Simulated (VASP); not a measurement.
# Si (Fd-3m) in VASP: notebook, part 2 of 2

VASP 6.6.1. The steps go on from the part before.

**3. Single point, PBE**

Input file INCAR:

```
  ALGO = Normal
  EDIFF = 1E-6
  ENCUT = 520
  GGA = PE
  ISIF = 2
  ISMEAR = 0
  LASPH = True
  LCHARG = False
  LREAL = False
  LWAVE = False
  NBANDS = 21
  NELM = 80
  PREC = Accurate
  SIGMA = 0.02
```

Input file KPOINTS:

```
k-points
0
Gamma
  10 10 10
```

Input file POSCAR:

```
Si
1.0
    0.0000000000      2.7350468289     -2.7350468289
    5.4700936579      0.0000000000      0.0000000000
   -2.7350468289     -5.4700936579     -2.7350468289
Si
6
Direct
    0.1666666667      0.4166666667      0.3333333333
    0.5000000000      0.7500000000      0.0000000000
    0.8333333333      0.0833333333      0.6666666667
    0.3333333333      0.3333333333      0.6666666667
    0.6666666667      0.6666666667      0.3333333333
    1.0000000000      0.0000000000      1.0000000000
```

Potentials or basis: VASP PAW PBE potentials, release 64 (Si).

Command:

```console
$ cat potpaw_PBE.64/Si/POTCAR > POTCAR
$ mpirun -np 1 vasp_std > vasp.out
```

OUTCAR:

```text
EDIFF = 1E-6
   ENCUT = 520
   GGA = PE
   ISIF = 2
   ISMEAR = 0
   LASPH = True
   LREAL = False
   NELM = 80
   PREC = Accurate

 ion  position               nearest neighbor table
   1  0.167  0.417  0.333-   5 2.37   5 2.37   6 2.37   4 2.37
   2  0.500  0.750  0.000-   5 2.37   6 2.37   6 2.37   4 2.37
   3  0.833  0.083  0.667-   6 2.37   4 2.37   4 2.37   5 2.37
   4  0.333  0.333  0.667-   3 2.37   3 2.37   2 2.37   1 2.37
   5  0.667  0.667  0.333-   2 2.37   1 2.37   1 2.37   3 2.37
   6  0.000  0.000  0.000-   3 2.37   2 2.37   2 2.37   1 2.37

  LATTYP: Found a body centered orthorhombic cell.
 ALAT       =     3.8679403192
 B/A-ratio  =     1.4142135624
 C/A-ratio  =     3.0000000000

  Lattice vectors:

 A1 = (   2.7350468289,   5.4700936579,   2.7350468289)
 A2 = (  -2.7350468290,   2.7350468290,   5.4700936578)
 A3 = (   2.7350468290,  -5.4700936579,  -2.7350468289)

Analysis of symmetry for initial positions (statically):
=====================================================================
 Subroutine PRICEL returns following result:

  LATTYP: Found a face centered cubic cell.
 ALAT       =     5.4700936570

  Lattice vectors:

 A1 = (  -0.0000000008,   2.7350468281,  -2.7350468289)
 A2 = (   2.7350468287,   2.7350468287,   0.0000000000)
 A3 = (   2.7350468284,  -0.0000000006,  -2.7350468289)

   3 primitive cells build up your supercell.

 Routine SETGRP: Setting up the symmetry group for a
 body centered orthorhombic supercell.

 Subroutine GETGRP returns: Found  8 space group operations
 (whereof  4 operations were pure point group operations)
 out of a pool of  8 trial point group operations.

The static configuration has the point symmetry C_2v.
 The point group associated with its full space group is D_2h.

[... 140 lines left out ...]
   IALGO  =     38    algorithm
   IMIX   =      4    mixing-type and parameters
     AMIX     =   0.40;   BMIX     =  1.00
     AMIX_MAG =   1.60;   BMIX_MAG =  1.00
  volume/ion in A,a.u.               =      20.46       138.07
  Fermi-wavevector in a.u.,A,eV,Ry     =   0.950160  1.795542 12.283394  0.902804
  Thomas-Fermi vector in A             =   2.078511
   LORBIT       =      0    0 simple, 1 ext, 2 COOP (PROOUT), +10 PAW based schemes
   GGA     = PE    functional components
   LHFCALC =     F    Hartree Fock is set to
   AEXX    =    0.0000 exact exchange contribution
   IVDW    =     0    specifies the selected vdW correction
   LEPSILON=     F    determine dielectric tensor
   LRPA    =     F    only Hartree local field effects (RPA)
 non-spin polarized calculation
 Gauss-broadening in eV      SIGMA  =   0.02
  energy-cutoff  :      520.00
  volume of cell :      122.76
 maximum number of plane-waves:      3335
 NGX is ok and might be reduce to    30
   NGX = 15   NGY = 21   NGZ = 25

 number of electron      24.0000000 magnetization

 Free energy of the ion-electron system (eV)
  ---------------------------------------------------
  ext. energy  EPLUGINS =         0.00000000
  ---------------------------------------------------
  free energy    TOTEN  =       -32.54942863 eV

  energy without entropy =      -32.54942863  energy(sigma->0) =      -32.54942863

 E-fermi :   5.7315     XC(G=0):  -9.3244

 val. band max:        5.6084939474   @ k =   0.0000   0.0000   0.0000
 cond. band min:       6.2277043335   @ k =   0.0000   0.2000   0.4000
 fundamental gap:      0.6192103861
 Fermi energy:         5.7314586833

 k-point     1 :       0.0000    0.0000    0.0000
  band No.  band energies     occupation
      1      -6.2011      2.00000
      2      -3.0068      2.00000
      3      -3.0068      2.00000
      4      -1.1029      2.00000
      5      -1.1029      2.00000
      6       1.3017      2.00000
[... 565 lines left out ...]
     20      11.4829      0.00000
     21      11.8096      0.00000

 [... further k-points ...]

------------------------ aborting loop because EDIFF is reached ----------------------------------------

  FORCE on cell =-STRESS in cart. coord.  units (eV):
  Direction    XX          YY          ZZ          XY          YZ          ZX
  --------------------------------------------------------------------------------------
  -------------------------------------------------------------------------------------
  Total       -0.0595073     -0.0551709     -0.0551709      0.0000000     -0.0019259      0.0000000
  in kB       -0.7766675     -0.7200709     -0.7200709      0.0000000     -0.0251358      0.0000000
  external PRESSURE =      -0.7389364 kB  Pullay stress =       0.0000000 kB

 VOLUME and BASIS-vectors are now :
 -----------------------------------------------------------------------------
  energy-cutoff  :      520.00
  volume of cell :      122.76
      direct lattice vectors                 reciprocal lattice vectors
     0.000000000  2.735046829 -2.735046829     0.000000000  0.121874818 -0.243749635
     5.470093658  0.000000000  0.000000000     0.182812226 -0.060937409 -0.060937409
    -2.735046829 -5.470093658 -2.735046829     0.000000000 -0.121874818 -0.121874818

 POSITION                                       TOTAL-FORCE (eV/Angst)
 -----------------------------------------------------------------------------------
      1.36752     -1.36752     -1.36752         0.000307      0.000000     -0.000000
      4.10257      1.36752     -1.36752         0.000307      0.000000     -0.000000
     -1.36752     -1.36752     -4.10257         0.000307     -0.000000     -0.000000
     -0.00000     -2.73505     -2.73505        -0.000307      0.000000      0.000000
      2.73505      0.00000     -2.73505        -0.000307     -0.000000     -0.000000
      0.00000      0.00000      0.00000        -0.000307     -0.000000      0.000000
 -----------------------------------------------------------------------------------
    total drift:                               -0.000000      0.000000      0.000000

  FREE ENERGIE OF THE ION-ELECTRON SYSTEM (eV)
  ---------------------------------------------------
  free  energy   TOTEN  =       -32.5494286324 eV

  energy  without entropy=      -32.5494286324  energy(sigma->0) =      -32.54942863
```

OSZICAR:

```text
N       E                     dE             d eps       ncg     rms          rms(c)
DAV:   1     0.444384390645E+02    0.44438E+02   -0.91468E+03  7182   0.921E+02
DAV:   2    -0.295820909271E+02   -0.74021E+02   -0.70603E+02  9054   0.136E+02
DAV:   3    -0.330104908173E+02   -0.34284E+01   -0.34026E+01  9422   0.267E+01
DAV:   4    -0.330517174710E+02   -0.41227E-01   -0.41200E-01  9276   0.368E+00
DAV:   5    -0.330523379059E+02   -0.62043E-03   -0.62040E-03  9405   0.441E-01    0.822E+00
DAV:   6    -0.327055192069E+02    0.34682E+00   -0.16570E-01  8444   0.165E+00    0.502E+00
DAV:   7    -0.325453012538E+02    0.16022E+00   -0.35124E-01  8249   0.252E+00    0.283E-01
DAV:   8    -0.325486211781E+02   -0.33199E-02   -0.20088E-02  8533   0.646E-01    0.116E-01
DAV:   9    -0.325492799725E+02   -0.65879E-03   -0.87579E-04  9296   0.158E-01    0.960E-02
DAV:  10    -0.325494292963E+02   -0.14932E-03   -0.23864E-04  8338   0.720E-02    0.294E-02
DAV:  11    -0.325494278395E+02    0.14568E-05   -0.33323E-06  9488   0.953E-03    0.220E-03
DAV:  12    -0.325494286324E+02   -0.79291E-06   -0.97707E-07  7015   0.539E-03
   1 F= -.32549429E+02 E0= -.32549429E+02  d E =-.128655E-20
```

stdout:

```text
POSCAR found type information on POSCAR Si
 POSCAR found :  1 types and       6 ions
 scaLAPACK will be used
 LDA part: xc-table for (Slater+PW92), standard interpolation
 POSCAR, INCAR and KPOINTS ok, starting setup
 FFT: planning ... GRIDC
 FFT: planning ... GRID_SOFT
 FFT: planning ... GRID
 WAVECAR not read
 entering main loop
```

Run time: 8.2 min. Hardware: 1 thread of Oxide Virtual Turin-like, shared host; peak memory 0.4 GiB.

Results:

```yaml
Free_energy: -32.5494 eV
Pressure: -0.1 GPa
Band_gap_on_the_k_mesh: 0.62 eV
```
